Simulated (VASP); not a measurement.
**HfO2: band edges, masses and strain**

Wanted: where the band edges of HfO2 lie, how heavy the carriers are and how strain moves the gap. The start is a cell from a database of measured crystal structures.

Main program and level: VASP 6.6.1; LDA; plane waves and PAW (Hf_pv, O), in the first sound run; inputs show where later runs differ.

This is a report of a sequence of runs, with most program output left out.

**1. The structure**

It takes space group Fm-3m (No. 225, cubic). Conventional cell: a = 5.115 Å, b = 5.115 Å, c = 5.115 Å, α = 90.00°, β = 90.00°, γ = 90.00°. Nearest to Hf lie 8 O at 2.21 Å. Nearest to O lie 4 Hf at 2.21 Å. Farther neighbours and most contacts between anions are not listed.

Coordinates:

```xyz
3
Lattice="0.0000 2.5575 2.5575 2.5575 0.0000 2.5575 2.5575 2.5575 0.0000" Properties=species:S:1:pos:R:3 pbc="T T T"
Hf    0.0000    0.0000    0.0000
O     1.2788    1.2788    1.2788
O     3.8363    3.8363    3.8363
```

**2. Relaxation of the atoms**

The cell is kept as given; the atoms are relaxed first, so that no residual force shifts the band edges.

File INCAR:

```
SYSTEM = HfO2
PREC = Accurate
ENCUT = 520
EDIFF = 1E-06
NELM = 100
ISMEAR = 0
SIGMA = 0.02
LREAL = .FALSE.
ALGO = Normal
GGA = CA
NBANDS = 17
LORBIT = 11
LWAVE = .FALSE.
LCHARG = .FALSE.
KPAR = 4
IBRION = 2
NSW = 40
ISIF = 2
EDIFFG = -0.005
```

File POSCAR:

```
HfO2
1.0
    0.0000000000      2.5575000000      2.5575000000
    2.5575000000      0.0000000000      2.5575000000
    2.5575000000      2.5575000000      0.0000000000
Hf O
1 2
Direct
    0.0000000000      0.0000000000      0.0000000000
    0.2500000000      0.2500000000      0.2500000000
    0.7500000000      0.7500000000      0.7500000000
```

File KPOINTS:

```
Automatic mesh
0
Gamma
10 10 10
0 0 0
```

PAW data sets: Hf_pv and O (LDA family, release 64).

On the command line:

```bash
> mpirun -np 4 vasp_std
```

Wall time 3.4 s (4 MPI ranks of Intel Xeon 6975P-C (Granite Rapids), shared host); peak memory 0.58 GiB.

The gap is read on the k-mesh alone, so it is an upper bound where the band edges lie off the mesh. Harder data sets than Hf_pv exist (the GW ones), and pressures, volumes and forces can shift noticeably with them. The run keeps the 48 symmetry operations of its start, so it cannot find a distortion of lower symmetry.

The forces vanish from the start, and no atom moves.

This step gave:

- SCF cycles: 12
- electrons: 22
- bands: 17
- irreducible k-points: 47
- symmetry operations: 48
- free energy (TOTEN): -32.91 eV
- Fermi energy: 3.982 eV
- pressure: -19.32 GPa
- metallic: no
- valence top at k: 0.5, 0.5, 0
- conduction bottom at k: 0.5, 0.5, 0
- least direct gap at k: 0.5, 0.5, 0
- gap on the k-mesh: 3.524 eV
- least direct gap on the k-mesh: 3.524 eV

**3. Bands on a dense mesh**

A dense even mesh and a path are solved together, since either alone can miss a band edge.

Edit INCAR of step 2 so:

```diff
@@ -10,3 +10,3 @@
 GGA = CA
-NBANDS = 17
+NBANDS = 24
 LORBIT = 11
@@ -15,5 +15,2 @@
 KPAR = 4
-IBRION = 2
-NSW = 40
 ISIF = 2
-EDIFFG = -0.005
```

POSCAR is that of step 2.

File KPOINTS:

```
Automatic mesh
0
Gamma
14 14 14
0 0 0
```

File KPOINTS_OPT:

```
Line mode
24
Line-mode
Reciprocal
  0.00000000   0.00000000   0.00000000 GAMMA
  0.50000000   0.00000000   0.50000000 X

  0.50000000   0.00000000   0.50000000 X
  0.50000000   0.25000000   0.75000000 W

  0.50000000   0.25000000   0.75000000 W
  0.37500000   0.37500000   0.75000000 K

  0.37500000   0.37500000   0.75000000 K
  0.00000000   0.00000000   0.00000000 GAMMA

  0.00000000   0.00000000   0.00000000 GAMMA
  0.50000000   0.50000000   0.50000000 L

  0.50000000   0.50000000   0.50000000 L
  0.62500000   0.25000000   0.62500000 U

  0.62500000   0.25000000   0.62500000 U
  0.50000000   0.25000000   0.75000000 W

  0.50000000   0.25000000   0.75000000 W
  0.50000000   0.50000000   0.50000000 L

  0.50000000   0.50000000   0.50000000 L
  0.37500000   0.37500000   0.75000000 K

  0.62500000   0.25000000   0.62500000 U
  0.50000000   0.00000000   0.50000000 X
```

On the command line:

```bash
> mpirun -np 4 vasp_std
```

Run time: 17 s. Hardware: 4 MPI ranks; peak memory 0.93 GiB.

Numbers from this step:

| Property | Result |
| --- | --- |
| SCF cycles | 13 |
| bands | 24 |
| irreducible k-points | 104 |
| Fermi energy | 4.008 eV |
| pressure | -19.31 GPa |
| least gap on mesh and path | 3.524 eV |
| least direct gap on mesh and path | 3.524 eV |
| valence top at k | 0.5, 0, 0.5 |

The electronic bands at the labelled points (eV, zero at the valence-band top; v1 is the highest filled band, c1 the lowest empty one):

| point | v4 | v3 | v2 | v1 | c1 | c2 | c3 | c4 |
| --- | --- | --- | --- | --- | --- | --- | --- | --- |
| Γ | -5.25 | -0.60 | -0.60 | -0.60 | 3.62 | 3.62 | 5.48 | 10.04 |
| 0.48 of the way | -3.86 | -3.17 | -0.65 | -0.65 | 4.23 | 4.27 | 7.71 | 8.54 |
| X | -3.42 | -1.51 | -1.51 | 0.00 | 3.52 | 5.19 | 6.35 | 7.85 |
| 0.52 of the way | -3.15 | -1.85 | -1.44 | -0.10 | 3.98 | 5.11 | 6.45 | 7.38 |
| W | -2.52 | -2.52 | -1.37 | -0.20 | 4.56 | 4.85 | 6.79 | 6.79 |
| 0.52 of the way | -2.96 | -2.27 | -1.32 | -0.28 | 4.25 | 5.02 | 6.64 | 7.10 |
| K | -3.31 | -2.20 | -1.29 | -0.33 | 4.06 | 5.12 | 6.63 | 7.24 |
| 0.52 of the way | -3.28 | -2.72 | -2.15 | -0.58 | 4.10 | 4.72 | 6.91 | 8.22 |
| Γ | -5.25 | -0.60 | -0.60 | -0.60 | 3.62 | 3.62 | 5.48 | 10.04 |
| 0.48 of the way | -3.98 | -1.89 | -1.36 | -1.36 | 4.30 | 4.30 | 6.74 | 8.81 |
| L | -3.03 | -2.70 | -1.81 | -1.81 | 4.33 | 4.33 | 6.69 | 8.71 |
| 0.48 of the way | -3.86 | -2.07 | -1.71 | -1.28 | 4.27 | 4.68 | 6.69 | 7.98 |
| U | -3.31 | -2.20 | -1.29 | -0.33 | 4.06 | 5.12 | 6.63 | 7.24 |
| 0.48 of the way | -2.96 | -2.27 | -1.32 | -0.28 | 4.25 | 5.02 | 6.64 | 7.10 |
| W | -2.52 | -2.52 | -1.37 | -0.20 | 4.56 | 4.85 | 6.79 | 6.79 |
| 0.48 of the way | -3.42 | -2.22 | -1.25 | -1.23 | 4.34 | 4.73 | 6.71 | 7.71 |
| L | -3.03 | -2.70 | -1.81 | -1.81 | 4.33 | 4.33 | 6.69 | 8.71 |
| 0.52 of the way | -3.81 | -2.10 | -1.59 | -1.22 | 4.26 | 4.74 | 6.69 | 7.89 |
| K | -3.31 | -2.20 | -1.29 | -0.33 | 4.06 | 5.12 | 6.63 | 7.24 |
| jump to U | -3.31 | -2.20 | -1.29 | -0.33 | 4.06 | 5.12 | 6.63 | 7.24 |
| 0.48 of the way | -3.40 | -1.71 | -1.44 | -0.07 | 3.76 | 5.17 | 6.41 | 7.58 |
| X | -3.42 | -1.51 | -1.51 | 0.00 | 3.52 | 5.19 | 6.35 | 7.85 |

Of the projections kept (Hf, O), the largest for each band there; the rest of the weight can lie on other orbitals:

```csv
point,v4,v3,v2,v1,c1,c2,c3,c4
Γ,O 0.64,O 0.95,O 0.95,O 0.95,Hf 1.00,Hf 1.00,O 0.52,Hf 0.69
X,O 0.77,O 0.75,O 0.75,O 1.00,Hf 0.83,Hf 1.00,Hf 0.86,Hf 0.80
W,O 0.77,O 0.77,O 0.74,O 1.00,Hf 0.72,Hf 0.97,Hf 0.86,Hf 0.86
K,O 0.76,O 0.73,O 0.79,O 0.97,Hf 0.80,Hf 0.94,Hf 0.85,Hf 0.84
Γ,O 0.64,O 0.95,O 0.95,O 0.95,Hf 1.00,Hf 1.00,O 0.52,Hf 0.69
L,O 0.80,O 0.85,O 0.86,O 0.86,Hf 0.97,Hf 0.97,Hf 0.90,O 0.76
```

At this level the gap is 3.52 eV. At -19.3 GPa the cell is away from the equilibrium volume of this level: left free, it would shrink.

**4. Effective masses**

Masses follow from the curvature at each edge; two step lengths test the parabola and the numerical noise.

File INCAR:

```
SYSTEM = HfO2
PREC = Accurate
ENCUT = 520
EDIFF = 1E-08
NELM = 100
ISMEAR = 0
SIGMA = 0.02
LREAL = .FALSE.
ALGO = Normal
GGA = CA
NBANDS = 17
LORBIT = 11
LWAVE = .FALSE.
LCHARG = .FALSE.
KPAR = 4
```

POSCAR is that of step 3.

File KPOINTS:

```
Automatic mesh
0
Gamma
10 10 10
0 0 0
```

File KPOINTS_OPT:

```
points round the band edges
26
Reciprocal
  0.5000000000   0.0000000000   0.5000000000 1
  0.5000000000   0.5000000000   0.0000000000 1
  0.5000000000  -0.0032563101   0.4967436899 1
  0.5000000000   0.0032563101   0.5032563101 1
  0.4967436899   0.0000000000   0.4967436899 1
  0.5032563101   0.0000000000   0.5032563101 1
  0.4967436899  -0.0032563101   0.5000000000 1
  0.5032563101   0.0032563101   0.5000000000 1
  0.5000000000  -0.0122111630   0.4877888370 1
  0.5000000000   0.0122111630   0.5122111630 1
  0.4877888370   0.0000000000   0.4877888370 1
  0.5122111630   0.0000000000   0.5122111630 1
  0.4877888370  -0.0122111630   0.5000000000 1
  0.5122111630   0.0122111630   0.5000000000 1
  0.5000000000   0.4967436899  -0.0032563101 1
  0.5000000000   0.5032563101   0.0032563101 1
  0.4967436899   0.5000000000  -0.0032563101 1
  0.5032563101   0.5000000000   0.0032563101 1
  0.4967436899   0.4967436899   0.0000000000 1
  0.5032563101   0.5032563101   0.0000000000 1
  0.5000000000   0.4877888370  -0.0122111630 1
  0.5000000000   0.5122111630   0.0122111630 1
  0.4877888370   0.5000000000  -0.0122111630 1
  0.5122111630   0.5000000000   0.0122111630 1
  0.4877888370   0.4877888370   0.0000000000 1
  0.5122111630   0.5122111630   0.0000000000 1
```

On the command line:

```bash
> mpirun -np 4 vasp_std
```

The job ended after 4.8 s (4 MPI ranks; peak memory 0.66 GiB).

Numbers from this step:

```
SCF cycles           : 14
bands                : 17
irreducible k-points : 47
Fermi energy         : 3.965 eV
```

Central differences; holes have negative curvature. Effective masses along the Cartesian axes:

```
edge  band from the gap  direction  step (Å⁻¹)  mass (electron masses)
 VBM                 -1          x       0.008                  -3.139
 VBM                 -1          y       0.008                 -0.2822
 VBM                 -1          z       0.008                  -3.139
 VBM                 -1          x        0.03                  -3.144
 VBM                 -1          y        0.03                 -0.2828
 VBM                 -1          z        0.03                  -3.144
 CBM                  1          x       0.008                   0.714
 CBM                  1          y       0.008                   0.714
 CBM                  1          z       0.008                   1.191
 CBM                  1          x        0.03                  0.7153
 CBM                  1          y        0.03                  0.7153
 CBM                  1          z        0.03                   1.193
```

The run ends at a pressure of -19.31 GPa.

**5. Bands with spin-orbit coupling**

This step: LDA, spin-orbit coupling; plane waves and PAW (Hf_pv, O) (VASP 6.6.1).

Spin-orbit coupling can split and shift the band edges, more so for heavy elements, so the bands are solved again with spinors.

File INCAR:

```
SYSTEM = HfO2
PREC = Accurate
ENCUT = 520
EDIFF = 1E-06
NELM = 100
ISMEAR = 0
SIGMA = 0.02
LREAL = .FALSE.
ALGO = Normal
GGA = CA
LNONCOLLINEAR = .TRUE.
MAGMOM = 0 0 0 0 0 0 0 0 0
NBANDS = 34
GGA_COMPAT = .FALSE.
LASPH = .TRUE.
LSORBIT = .TRUE.
LMAXMIX = 4
LORBIT = 11
LWAVE = .FALSE.
LCHARG = .FALSE.
KPAR = 4
ISIF = 2
```

POSCAR is that of step 4.

KPOINTS is that of step 4.

File KPOINTS_OPT:

```
Line mode
16
Line-mode
Reciprocal
  0.00000000   0.00000000   0.00000000 GAMMA
  0.50000000   0.00000000   0.50000000 X

  0.50000000   0.00000000   0.50000000 X
  0.50000000   0.25000000   0.75000000 W

  0.50000000   0.25000000   0.75000000 W
  0.37500000   0.37500000   0.75000000 K

  0.37500000   0.37500000   0.75000000 K
  0.00000000   0.00000000   0.00000000 GAMMA

  0.00000000   0.00000000   0.00000000 GAMMA
  0.50000000   0.50000000   0.50000000 L

  0.50000000   0.50000000   0.50000000 L
  0.62500000   0.25000000   0.62500000 U

  0.62500000   0.25000000   0.62500000 U
  0.50000000   0.25000000   0.75000000 W

  0.50000000   0.25000000   0.75000000 W
  0.50000000   0.50000000   0.50000000 L

  0.50000000   0.50000000   0.50000000 L
  0.37500000   0.37500000   0.75000000 K

  0.62500000   0.25000000   0.62500000 U
  0.50000000   0.00000000   0.50000000 X
```

On the command line:

```bash
> mpirun -np 4 vasp_ncl
```

It took 39 s on 4 MPI ranks; peak memory 1.2 GiB; 2.5 min of CPU time.

LASPH is switched on together with spin-orbit coupling, so the change from the scalar run holds both.

This step gave:

```yaml
bands: 34
free_energy_toten: -33.56 eV
fermi_energy: 3.989 eV
pressure: -19.16 GPa
least_gap_on_mesh_and_path: 3.509 eV
least_direct_gap_on_mesh_and_path: 3.509 eV
valence_top_at_k: 0.5, 0.5, 0
```

The spin moment in the PAW sphere vanishes on all atoms.

On-site spin-orbit energy by atom:

```
atom  on-site spin-orbit energy (eV)
 Hf1                           -1.28
  O2                            0.00
  O3                            0.00
```

The electronic bands at the labelled points (eV, zero at the valence-band top; v1 is the highest filled band, c1 the lowest empty one):

```csv
point,v4,v3,v2,v1,c1,c2,c3,c4
Γ,-0.55,-0.55,-0.55,-0.55,3.60,3.60,3.60,3.60
0.47 of the way,-0.70,-0.70,-0.58,-0.58,4.21,4.21,4.21,4.21
X,-1.48,-1.48,0.00,0.00,3.51,3.51,5.10,5.10
0.53 of the way,-1.44,-1.44,-0.11,-0.11,3.98,3.98,5.03,5.03
W,-1.38,-1.38,-0.20,-0.20,4.53,4.53,4.79,4.79
0.53 of the way,-1.32,-1.32,-0.29,-0.29,4.22,4.22,4.97,4.97
K,-1.29,-1.29,-0.33,-0.33,4.03,4.03,5.06,5.06
0.53 of the way,-2.10,-2.10,-0.57,-0.57,4.06,4.06,4.67,4.67
Γ,-0.55,-0.55,-0.55,-0.55,3.60,3.60,3.60,3.60
0.47 of the way,-1.38,-1.38,-1.27,-1.27,4.20,4.20,4.32,4.32
L,-1.89,-1.89,-1.69,-1.69,4.17,4.17,4.41,4.41
0.53 of the way,-1.55,-1.55,-1.19,-1.19,4.21,4.21,4.72,4.72
U,-1.29,-1.29,-0.33,-0.33,4.03,4.03,5.06,5.06
0.47 of the way,-1.32,-1.32,-0.29,-0.29,4.22,4.22,4.97,4.97
W,-1.38,-1.38,-0.20,-0.20,4.53,4.53,4.79,4.79
0.47 of the way,-1.25,-1.25,-1.18,-1.18,4.30,4.30,4.71,4.71
L,-1.89,-1.89,-1.69,-1.69,4.17,4.17,4.41,4.41
0.53 of the way,-1.55,-1.55,-1.19,-1.19,4.21,4.21,4.72,4.72
K,-1.29,-1.29,-0.33,-0.33,4.03,4.03,5.06,5.06
jump to U,-1.29,-1.29,-0.33,-0.33,4.03,4.03,5.06,5.06
0.47 of the way,-1.44,-1.44,-0.08,-0.08,3.75,3.75,5.08,5.08
X,-1.48,-1.48,0.00,0.00,3.51,3.51,5.10,5.10
```

Of the projections kept (Hf, O), the largest for each band there; the rest of the weight can lie on other orbitals:

```
point      v4      v3      v2      v1       c1       c2       c3       c4
    Γ  O 0.95  O 0.95  O 0.95  O 0.95  Hf 1.00  Hf 1.00  Hf 1.00  Hf 1.00
    X  O 0.76  O 0.76  O 1.00  O 1.00  Hf 0.83  Hf 0.83  Hf 0.99  Hf 0.99
    W  O 0.74  O 0.74  O 1.00  O 1.00  Hf 0.72  Hf 0.72  Hf 0.97  Hf 0.97
    K  O 0.79  O 0.79  O 0.97  O 0.97  Hf 0.80  Hf 0.80  Hf 0.93  Hf 0.93
    Γ  O 0.95  O 0.95  O 0.95  O 0.95  Hf 1.00  Hf 1.00  Hf 1.00  Hf 1.00
    L  O 0.85  O 0.85  O 0.87  O 0.87  Hf 0.97  Hf 0.97  Hf 0.96  Hf 0.96
```

**6. Effective masses with spin-orbit coupling**

The masses are taken again with the coupling, at the edges of the step before.

Edit INCAR of step 5 so:

```diff
@@ -3,3 +3,3 @@
 ENCUT = 520
-EDIFF = 1E-06
+EDIFF = 1E-08
 NELM = 100
@@ -21,2 +21 @@
 KPAR = 4
-ISIF = 2
```

POSCAR is that of step 5.

KPOINTS is that of step 5.

File KPOINTS_OPT:

```
points round the band edges
26
Reciprocal
  0.5000000000   0.5000000000   0.0000000000 1
  0.5000000000   0.5000000000   0.0000000000 1
  0.5000000000   0.4967436899  -0.0032563101 1
  0.5000000000   0.5032563101   0.0032563101 1
  0.4967436899   0.5000000000  -0.0032563101 1
  0.5032563101   0.5000000000   0.0032563101 1
  0.4967436899   0.4967436899   0.0000000000 1
  0.5032563101   0.5032563101   0.0000000000 1
  0.5000000000   0.4877888370  -0.0122111630 1
  0.5000000000   0.5122111630   0.0122111630 1
  0.4877888370   0.5000000000  -0.0122111630 1
  0.5122111630   0.5000000000   0.0122111630 1
  0.4877888370   0.4877888370   0.0000000000 1
  0.5122111630   0.5122111630   0.0000000000 1
  0.5000000000   0.4967436899  -0.0032563101 1
  0.5000000000   0.5032563101   0.0032563101 1
  0.4967436899   0.5000000000  -0.0032563101 1
  0.5032563101   0.5000000000   0.0032563101 1
  0.4967436899   0.4967436899   0.0000000000 1
  0.5032563101   0.5032563101   0.0000000000 1
  0.5000000000   0.4877888370  -0.0122111630 1
  0.5000000000   0.5122111630   0.0122111630 1
  0.4877888370   0.5000000000  -0.0122111630 1
  0.5122111630   0.5000000000   0.0122111630 1
  0.4877888370   0.4877888370   0.0000000000 1
  0.5122111630   0.5122111630   0.0000000000 1
```

On the command line:

```bash
> mpirun -np 4 vasp_ncl
```

Wall time 22 s (4 MPI ranks); peak memory 1.2 GiB; 86 s of CPU time.

Numbers from this step:

```yaml
scf_cycles: 16
fermi_energy: 3.967 eV
pressure: -19.17 GPa
```

The spin moment in the PAW sphere vanishes on all atoms.

On-site spin-orbit energy by atom:

```csv
atom,on-site spin-orbit energy (eV)
Hf1,-1.28
O2,0.00
O3,0.00
```

Central differences; holes have negative curvature. Effective masses along the Cartesian axes:

```csv
edge,band from the gap,direction,step (Å⁻¹),mass (electron masses)
VBM,-1,x,0.008,-3.138
VBM,-2,x,0.008,-3.138
VBM,-1,y,0.008,-3.138
VBM,-2,y,0.008,-3.138
VBM,-1,z,0.008,-0.2817
VBM,-2,z,0.008,-0.2817
VBM,-1,x,0.03,-3.143
VBM,-2,x,0.03,-3.143
VBM,-1,y,0.03,-3.143
VBM,-2,y,0.03,-3.143
VBM,-1,z,0.03,-0.2822
VBM,-2,z,0.03,-0.2822
CBM,1,x,0.008,0.7196
CBM,2,x,0.008,0.7196
CBM,1,y,0.008,0.7196
CBM,2,y,0.008,0.7196
CBM,1,z,0.008,1.202
CBM,2,z,0.008,1.202
CBM,1,x,0.03,0.721
CBM,2,x,0.03,0.721
CBM,1,y,0.03,0.721
CBM,2,y,0.03,0.721
CBM,1,z,0.03,1.204
CBM,2,z,0.03,1.204
```

**7. Dielectric tensor, Born charges and zone-centre modes**

This step: LDA; plane waves and PAW (Hf_pv, O) (VASP 6.6.1).

Perturbation theory gives the screening, the Born charges and the zone-centre modes; it wants a tight threshold.

File INCAR:

```
SYSTEM = HfO2
PREC = Accurate
ENCUT = 520
EDIFF = 1E-08
NELM = 100
ISMEAR = 0
SIGMA = 0.02
LREAL = .FALSE.
ALGO = Normal
GGA = CA
NBANDS = 17
LORBIT = 11
LWAVE = .FALSE.
LCHARG = .FALSE.
KPAR = 4
IBRION = 8
LEPSILON = .TRUE.
```

POSCAR is that of step 6.

File KPOINTS:

```
Automatic mesh
0
Gamma
14 14 14
0 0 0
```

On the command line:

```bash
> mpirun -np 4 vasp_std
```

The job ended after 2.7 min (4 MPI ranks; peak memory 2.7 GiB).

Energies printed during the response cycles are not total energies of the cell.

Numbers from this step:

| Quantity | Value |
| --- | --- |
| bands | 17 |
| irreducible k-points | 104 |
| pressure of the cell | -19.31 GPa |
| largest force of the cell | 0 eV/Å |
| Fermi energy | 3.952 eV |

Electronic dielectric tensor with local fields:

```
5.39 0.00 0.00
0.00 5.39 0.00
0.00 0.00 5.39
```

Ionic part of the static dielectric tensor:

```
57.93  0.00  0.00
 0.00 57.93  0.00
 0.00  0.00 57.93
```

Born effective charge (e), principal values of the symmetric part by kind of site:

```
atom  atoms with these values    low  middle   high   mean
 Hf1                        1   5.53    5.53   5.53   5.53
  O2                        2  -2.76   -2.76  -2.76  -2.76
```

In full for O2:

```
-2.76  0.00  0.00
 0.00 -2.76  0.00
 0.00  0.00 -2.76
```

Infrared lines, with heights relative to the strongest:

```
position (cm⁻¹)  lines merged  squared mode dipole, relative
            169             3                            100
            535             3                            0.0
```

Transverse limit, no LO-TO splitting. The modes at Γ (shares of kinetic energy by element, %):

| mode | frequency (cm⁻¹) | symmetry | IR | Hf % | O % |
| --- | --- | --- | --- | --- | --- |
| 1 | -0.1 | acoustic | 7.9e-7 | 85 | 15 |
| 2 | -0.1 | acoustic | 7.9e-7 | 85 | 15 |
| 3 | -0.1 | acoustic | 7.9e-7 | 85 | 15 |
| 4 | 168.9 | T1u | 1.1 | 15 | 85 |
| 5 | 168.9 | T1u | 1.1 | 15 | 85 |
| 6 | 168.9 | T1u | 1.1 | 15 | 85 |
| 7 | 535.1 | T2g | 0 | 0 | 100 |
| 8 | 535.1 | T2g | 0 | 0 | 100 |
| 9 | 535.1 | T2g | 0 | 0 | 100 |

Displacements in mode 5 (168.9 cm⁻¹), the largest set to 1:
```
Hf1  0.00  0.00  0.18
O2   0.01  0.00 -1.00
O3   0.01  0.00 -1.00
```

Displacements in mode 7 (535.1 cm⁻¹), the largest set to 1:
```
Hf1  0.00  0.00  0.00
O2   0.00  0.00  1.00
O3   0.00  0.00 -1.00
```

(Continued in part 2 of 3.)

[Lines on the potential files, build, host, timing and source positions are cut from VASP's logs without a mark.]

[Logs are printed without paths, hosts, clocks, repeated set-up lines and the standing remarks that a program may print on its own settings, such as how far it seeks lower states.]

[Hosts, paths, dates, database ids (printed as entryN), source tags and the programs' standing remarks are cut or masked in the printed files.]

[In band tables of VASP the shares of atoms and orbitals are scaled to a sum of 1 inside the atoms' spheres.]
